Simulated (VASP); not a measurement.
# Cs2AgSbBr6 (Fm-3m) in VASP: a series of runs, part 3 of 3

VASP 6.6.1. The steps go on from the part before.

### 5 Single point, PBEsol

This run uses another cell than the first one, of 34.02 Å³/atom.

INCAR reads:

```
PREC = Accurate
ENCUT = 520
EDIFF = 1E-6
ISMEAR = 0
SIGMA = 0.02
LREAL = False
LASPH = True
NELM = 100
ALGO = Normal
ISIF = 2
LWAVE = False
LCHARG = False
GGA = PS
NBANDS = 49
```

KPOINTS reads:

```
Automatic mesh
0
Gamma
  4 4 4
```

POSCAR reads:

```
Cs2AgSbBr6
1.0
    0.0000000000      5.5410092488      5.5410092488
    5.5410092488      0.0000000000      5.5410092488
    5.5410092488      5.5410092488      0.0000000000
Cs Ag Sb Br
2 1 1 6
Direct
    0.7500000000      0.7500000000      0.7500000000
    0.2500000000      0.2500000000      0.2500000000
    0.5000000000      0.5000000000      0.5000000000
    0.0000000000      0.0000000000      0.0000000000
    0.7485422721      0.2514577279      0.2514577279
    0.2514577279      0.2514577279      0.7485422721
    0.2514577279      0.7485422721      0.7485422721
    0.2514577279      0.7485422721      0.2514577279
    0.7485422721      0.2514577279      0.7485422721
    0.7485422721      0.7485422721      0.2514577279
```

Potentials or basis: VASP PAW PBE potentials, release 64 (Cs_sv, Ag, Sb, Br).

On the command line:

```console
$ cat potpaw_PBE.64/Cs_sv/POTCAR potpaw_PBE.64/Ag/POTCAR potpaw_PBE.64/Sb/POTCAR potpaw_PBE.64/Br/POTCAR > POTCAR
$ mpirun -np 1 vasp_std > vasp.out
```

OUTCAR:

```text
PREC = Accurate
   ENCUT = 520
   EDIFF = 1E-6
   ISMEAR = 0
   LREAL = False
   LASPH = True
   NELM = 100
   ISIF = 2
   GGA = PS

 ion  position               nearest neighbor table
   1  0.750  0.750  0.750-
   2  0.250  0.250  0.250-
   3  0.500  0.500  0.500-   5 2.75   6 2.75   7 2.75   8 2.75   9 2.75  10 2.75
   4  0.000  0.000  0.000-   5 2.79   6 2.79   7 2.79   8 2.79   9 2.79  10 2.79
   5  0.749  0.251  0.251-   3 2.75   4 2.79
   6  0.251  0.251  0.749-   3 2.75   4 2.79
   7  0.251  0.749  0.749-   3 2.75   4 2.79
   8  0.251  0.749  0.251-   3 2.75   4 2.79
   9  0.749  0.251  0.749-   3 2.75   4 2.79
  10  0.749  0.749  0.251-   3 2.75   4 2.79

  LATTYP: Found a face centered cubic cell.
 ALAT       =    11.0820184976

  Lattice vectors:

 A1 = (   0.0000000000,   5.5410092488,   5.5410092488)
 A2 = (   5.5410092488,   0.0000000000,   5.5410092488)
 A3 = (   5.5410092488,   5.5410092488,   0.0000000000)

Analysis of symmetry for initial positions (statically):
=====================================================================
 Subroutine PRICEL returns:
 Original cell was already a primitive cell.

 Routine SETGRP: Setting up the symmetry group for a
 face centered cubic supercell.

 Subroutine GETGRP returns: Found 48 space group operations
 (whereof 48 operations were pure point group operations)
 out of a pool of 48 trial point group operations.

The static configuration has the point symmetry O_h .

Analysis of symmetry for dynamics (positions and initial velocities):
=====================================================================
 Subroutine PRICEL returns:
 Original cell was already a primitive cell.

 Routine SETGRP: Setting up the symmetry group for a
 face centered cubic supercell.

 Subroutine GETGRP returns: Found 48 space group operations
 (whereof 48 operations were pure point group operations)
 out of a pool of 48 trial point group operations.

The dynamic configuration has the point symmetry O_h .

 Subroutine INISYM returns: Found 48 space group operations
 (whereof 48 operations are pure point group operations),
 and found     1 'primitive' translations

----------------------------------------------------------------------------------------

                                     Primitive cell

  volume of cell :     340.2488

  direct lattice vectors                    reciprocal lattice vectors
     0.000000000  5.541009249  5.541009249    -0.090236269  0.090236269  0.090236269
     5.541009249  0.000000000  5.541009249     0.090236269 -0.090236269  0.090236269
     5.541009249  5.541009249  0.000000000     0.090236269  0.090236269 -0.090236269

  length of vectors
     7.836170429  7.836170429  7.836170429     0.156293802  0.156293802  0.156293802

  position of ions in fractional coordinates (direct lattice)
     0.750000000  0.750000000  0.750000000
     0.250000000  0.250000000  0.250000000
[... 50 lines left out ...]
  0.000000  0.000000  0.000000      1.000000
  0.250000  0.000000  0.000000      8.000000
  0.500000  0.000000  0.000000      4.000000
  0.250000  0.250000  0.000000      6.000000
  0.500000  0.250000  0.000000     24.000000
 -0.250000  0.250000  0.000000     12.000000
  0.500000  0.500000  0.000000      3.000000
 -0.250000  0.500000  0.250000      6.000000
   k-points           NKPTS =      8   k-points in BZ     NKDIM =      8   number of bands    NBANDS=     49
   number of dos      NEDOS =    301   number of ions     NIONS =     10
   total plane-waves  NPLWV = 216000
   dimension x,y,z NGX =    60 NGY =   60 NGZ =   60
   dimension x,y,z NGXF=   120 NGYF=  120 NGZF=  120
   ions per type =               2   1   1   6
   NGX,Y,Z   is equivalent  to a cutoff of  12.73, 12.73, 12.73 a.u.
   NGXF,Y,Z  is equivalent  to a cutoff of  25.46, 25.46, 25.46 a.u.
 SYSTEM =  unknown system
   PREC   = accura    normal or accurate (medium, high low for compatibility)
   ISTART =      0    job   : 0-new  1-cont  2-samecut
   ICHARG =      2    charge: 1-file 2-atom 10-const
   ISPIN  =      1    spin polarized calculation?
   LNONCOLLINEAR =      F non collinear calculations
   LSORBIT =      F    spin-orbit coupling
   LASPH  =      T    aspherical Exc in radial PAW
   ENCUT  =  520.0 eV  38.22 Ry    6.18 a.u.  14.57 14.57 14.57*2*pi/ulx,y,z
   NELM   =    100;   NELMIN=  2; NELMDL= -5     # of ELM steps
   EDIFF  = 0.1E-05   stopping-criterion for ELM
   LREAL  =      F    real-space projection
   EDIFFG = 0.1E-04   stopping-criterion for IOM
   NSW    =      0    number of steps for IOM
   IBRION =     -1    ionic relax: 0-MD 1-quasi-New 2-CG
   NFREE  =      0    steps in history (QN), initial steepest desc. (CG)
   ISIF   =      2    stress and relaxation
   ISYM   =      2    0-nonsym 1-usesym 2-fastsym
   POTIM  = 0.5000    time-step for ionic-motion
   TEBEG  =    0.0;   TEEND  =   0.0 temperature during run
   PSTRESS=    0.0 pullay stress
   NELECT =      76.0000    total number of electrons
   NUPDOWN=      -1.0000    fix difference up-down
   EMIN   =  10.00;   EMAX   =-10.00  energy-range for DOS
   EFERMI =   0.00;   METHOD = LEGACY
   ISMEAR =     0;   SIGMA  =   0.02  broadening in eV -4-tet -1-fermi 0-gaus
   EFERMI_NEDOS =   21; number of points for ismear=-14 and -15
   IALGO  =     38    algorithm
   IMIX   =      4    mixing-type and parameters
     AMIX     =   0.40;   BMIX     =  1.00
     AMIX_MAG =   1.60;   BMIX_MAG =  1.00
  volume/ion in A,a.u.               =      34.02       229.61
  Fermi-wavevector in a.u.,A,eV,Ry     =   0.993300  1.877065 13.424122  0.986645
  Thomas-Fermi vector in A             =   2.125172
   LORBIT       =      0    0 simple, 1 ext, 2 COOP (PROOUT), +10 PAW based schemes
   GGA     = PS    functional components
   LHFCALC =     F    Hartree Fock is set to
   AEXX    =    0.0000 exact exchange contribution
   IVDW    =     0    specifies the selected vdW correction
   LEPSILON=     F    determine dielectric tensor
   LRPA    =     F    only Hartree local field effects (RPA)
 non-spin polarized calculation
 Gauss-broadening in eV      SIGMA  =   0.02
  energy-cutoff  :      520.00
  volume of cell :      340.25
 maximum number of plane-waves:      9257
 NGX is ok and might be reduce to    60
   NGX = 29   NGY = 29   NGZ = 29

 number of electron      75.9999998 magnetization

 Free energy of the ion-electron system (eV)
  ---------------------------------------------------
  ext. energy  EPLUGINS =         0.00000000
  ---------------------------------------------------
  free energy    TOTEN  =       -31.66711303 eV

  energy without entropy =      -31.66711303  energy(sigma->0) =      -31.66711303

 E-fermi :   2.0032     XC(G=0):  -8.4839

 val. band max:        1.8514691532   @ k =   0.5000   0.5000   0.0000
 cond. band min:       2.4849591799   @ k =   0.5000   0.0000   0.0000
 fundamental gap:      0.6334900267
 Fermi energy:         2.0032078219

 k-point     1 :       0.0000    0.0000    0.0000
  band No.  band energies     occupation
      1     -19.1993      2.00000
      2     -19.1908      2.00000
      3     -13.3619      2.00000
      4     -12.7984      2.00000
      5     -12.7984      2.00000
      6     -12.7984      2.00000
[... 405 lines left out ...]
     48       7.4976      0.00000
     49       7.8499      0.00000

------------------------ aborting loop because EDIFF is reached ----------------------------------------

  FORCE on cell =-STRESS in cart. coord.  units (eV):
  Direction    XX          YY          ZZ          XY          YZ          ZX
  --------------------------------------------------------------------------------------
  -------------------------------------------------------------------------------------
  Total       -0.0022370     -0.0022370     -0.0022370      0.0000000      0.0000000      0.0000000
  in kB       -0.0105338     -0.0105338     -0.0105338      0.0000000      0.0000000      0.0000000
  external PRESSURE =      -0.0105338 kB  Pullay stress =       0.0000000 kB

 VOLUME and BASIS-vectors are now :
 -----------------------------------------------------------------------------
  energy-cutoff  :      520.00
  volume of cell :      340.25
      direct lattice vectors                 reciprocal lattice vectors
     0.000000000  5.541009249  5.541009249    -0.090236269  0.090236269  0.090236269
     5.541009249  0.000000000  5.541009249     0.090236269 -0.090236269  0.090236269
     5.541009249  5.541009249  0.000000000     0.090236269  0.090236269 -0.090236269

 POSITION                                       TOTAL-FORCE (eV/Angst)
 -----------------------------------------------------------------------------------
      8.31151      8.31151      8.31151         0.000000     -0.000000     -0.000000
      2.77050      2.77050      2.77050         0.000000      0.000000     -0.000000
      5.54101      5.54101      5.54101         0.000000      0.000000      0.000000
      0.00000      0.00000      0.00000         0.000000      0.000000      0.000000
      2.78666      5.54101      5.54101        -0.003354      0.000000      0.000000
      5.54101      5.54101      2.78666         0.000000      0.000000     -0.003354
      8.29536      5.54101      5.54101         0.003354      0.000000      0.000000
      5.54101      2.78666      5.54101         0.000000     -0.003354      0.000000
      5.54101      8.29536      5.54101         0.000000      0.003354      0.000000
      5.54101      5.54101      8.29536         0.000000      0.000000      0.003354
 -----------------------------------------------------------------------------------
    total drift:                                0.000000      0.000000      0.000000

  FREE ENERGIE OF THE ION-ELECTRON SYSTEM (eV)
  ---------------------------------------------------
  free  energy   TOTEN  =       -31.6671130293 eV

  energy  without entropy=      -31.6671130293  energy(sigma->0) =      -31.66711303
```

Run time: 4.8 min. Hardware: 1 thread of Intel Xeon 8259CL, shared host; peak memory 0.57 GiB.

Results:

```
Free energy            : -31.6671 eV
Pressure               : 0.0 GPa
Largest force          : 0.003 eV/Å
Band gap on the k mesh : 0.63 eV (least direct gap 1.93 eV)
```

Forces in eV/Å, atoms in the order of the input:
```
Cs   0.000  0.000  0.000
Cs   0.000  0.000  0.000
Ag   0.000  0.000  0.000
Sb   0.000  0.000  0.000
Br  -0.003  0.000  0.000
Br   0.000  0.000 -0.003
Br   0.003  0.000  0.000
Br   0.000 -0.003  0.000
Br   0.000  0.003  0.000
Br   0.000  0.000  0.003
```

Caveat: semilocal functionals underestimate gaps, and a narrow one can read as zero; the PAW data sets were made with another functional, which shifts forces and pressure a little; spin-orbit coupling is left out, which moves the levels of the heavy elements. A k mesh can miss the band edges.

### 6 Single point, PBEsol (35.05 Å³/atom)

This run uses another cell than the first one, of 35.05 Å³/atom.

INCAR reads:

```
SYSTEM = Cs2AgSbBr6
ALGO = Normal ; EDIFF = 1E-6
ENCUT = 520 ; GGA = PS
ISIF = 2 ; ISMEAR = 0
LASPH = .True. ; LCHARG = .True.
LELF = .True. ; LREAL = .False.
LVHAR = .True. ; LWAVE = .False.
NBANDS = 49 ; NELM = 60
PREC = Accurate ; SIGMA = 0.02
```

KPOINTS reads:

```
k-points
0
Gamma
  4 4 4
  0 0 0
```

POSCAR reads:

```
Cs2AgSbBr6
1.0
    0.0000000000      5.5958742947      5.5958742947
    5.5958742947      0.0000000000      5.5958742947
    5.5958742947      5.5958742947      0.0000000000
Cs Ag Sb Br
2 1 1 6
Direct
    0.7500000000      0.7500000000      0.7500000000
    0.2500000000      0.2500000000      0.2500000000
    0.5000000000      0.5000000000      0.5000000000
    0.0000000000      0.0000000000      0.0000000000
    0.7493758288      0.2506241712      0.2506241712
    0.2506241712      0.2506241712      0.7493758288
    0.2506241712      0.7493758288      0.7493758288
    0.2506241712      0.7493758288      0.2506241712
    0.7493758288      0.2506241712      0.7493758288
    0.7493758288      0.7493758288      0.2506241712
```

Potentials or basis: VASP PAW PBE potentials, release 64 (Cs_sv, Ag, Sb, Br).

On the command line:

```console
$ cat potpaw_PBE.64/Cs_sv/POTCAR potpaw_PBE.64/Ag/POTCAR potpaw_PBE.64/Sb/POTCAR potpaw_PBE.64/Br/POTCAR > POTCAR
$ mpirun -np 1 vasp_std > vasp.out
```

It took 5.6 min on 1 thread of Intel Xeon 8259CL, shared host; peak memory 0.58 GiB.

It converged, with:

```yaml
Free_energy: -31.6436 eV
Pressure: -0.7 GPa
Band_gap_on_the_k_mesh: 0.70 eV (least direct gap 1.94 eV)
```

Levels at points of the mesh, in eV from the valence-band top:
```tsv
k point	band 34	band 35	band 36	band 37	band 38	band 39	band 40	band 41	band 42	band 43
(0.00, 0.00, 0.00)	-1.45	-1.45	-1.45	-1.01	-1.01	1.73	1.73	1.73	3.29	4.18
(0.50, 0.00, 0.00)	-1.78	-1.77	-1.52	-1.52	-1.34	0.70	3.13	3.13	4.61	4.76
(0.50, 0.50, 0.00)	-1.82	-1.82	-1.46	-1.02	0.00	2.21	2.21	2.55	3.98	4.95
```

Caveat: semilocal functionals underestimate gaps, and a narrow one can read as zero; the PAW data sets were made with another functional, which shifts forces and pressure a little; spin-orbit coupling is left out, which moves the levels of the heavy elements.

### 7 Summary

| cell | gap on the mesh (eV) | pressure (GPa) |
| --- | --- | --- |
| a = 7.676 Å, angles 60.0°, 10 atoms, atomic positions A | 0.49 | 2.0 |
| a = 7.757 Å, angles 60.0°, 10 atoms, atomic positions B | 0.57 | 0.9 |
| a = 7.836 Å, angles 60.0°, 10 atoms, atomic positions C | 0.63 | 0.0 |
| a = 7.914 Å, angles 60.0°, 10 atoms, atomic positions D | 0.70 | -0.7 |

Alike in all rows: task single point; level PBEsol; potentials or basis VASP PAW PBE potentials, release 64 (Cs_sv, Ag, Sb, Br); no spin polarisation; k mesh 4 × 4 × 4; cutoff (eV) 520; smearing gaussian 0.02 eV.

Caveats: semilocal functionals underestimate gaps, and a narrow one can read as zero; the PAW data sets were made with another functional, which shifts forces and pressure a little; spin-orbit coupling is left out, which moves the levels of the heavy elements.

Total energies depend on the potentials used, so only differences within one code and one set of settings carry meaning.
